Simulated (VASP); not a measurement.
A run of VASP 6.6.1:

The input INCAR:

```
PREC     = Accurate       # precision mode
ENCUT    = 600            # plane-wave cutoff, eV
EDIFF    = 1E-6           # SCF threshold, eV
ISMEAR   = -1             # smearing method
SIGMA    = 0.05           # smearing width, eV
LREAL    = F              # projectors in reciprocal space
LASPH    = T              # aspherical terms in the spheres
NELM     = 60             # most SCF steps
ALGO     = Fast           # electronic algorithm
ISIF     = 3              # what is computed and relaxed
LWAVE    = F              # write WAVECAR
LCHARG   = F              # write CHGCAR
GGA      = CA             # functional
IBRION   = 2              # ionic algorithm
NSW      = 60             # ionic steps
EDIFFG   = -0.01          # ionic threshold
```

The input KPOINTS:

```
regular mesh
0
Gamma
  10 10 6
```

The input POSCAR:

```
MoPd
1.0
    2.7938960766      0.0000000000      0.0000000000
   -1.3969480383      2.4195849779      0.0000000000
    0.0000000000      0.0000000000      4.5663710000
Pd Mo
1 1
Direct
    0.3333333333      0.6666666667      0.0000000000
    0.6666666667      0.3333333333      0.5000000000
```

Potentials or basis: VASP PAW LDA potentials, release 64 (Pd, Mo_sv).

Command:

```sh
$ cat potpaw_LDA.64/Pd/POTCAR potpaw_LDA.64/Mo_sv/POTCAR > POTCAR
$ mpirun -np 1 vasp_std > vasp.out
```

Hardware: 1 thread of AMD EPYC 7R13 Processor (Zen 3) (shared host).

Estimate the wall time of this run.

It took 3 min on 1 thread of AMD EPYC 7R13 Processor (Zen 3) (shared host), peak memory 0.15 GiB. Counts: scf iterations 89, k points 56, ion steps 13.
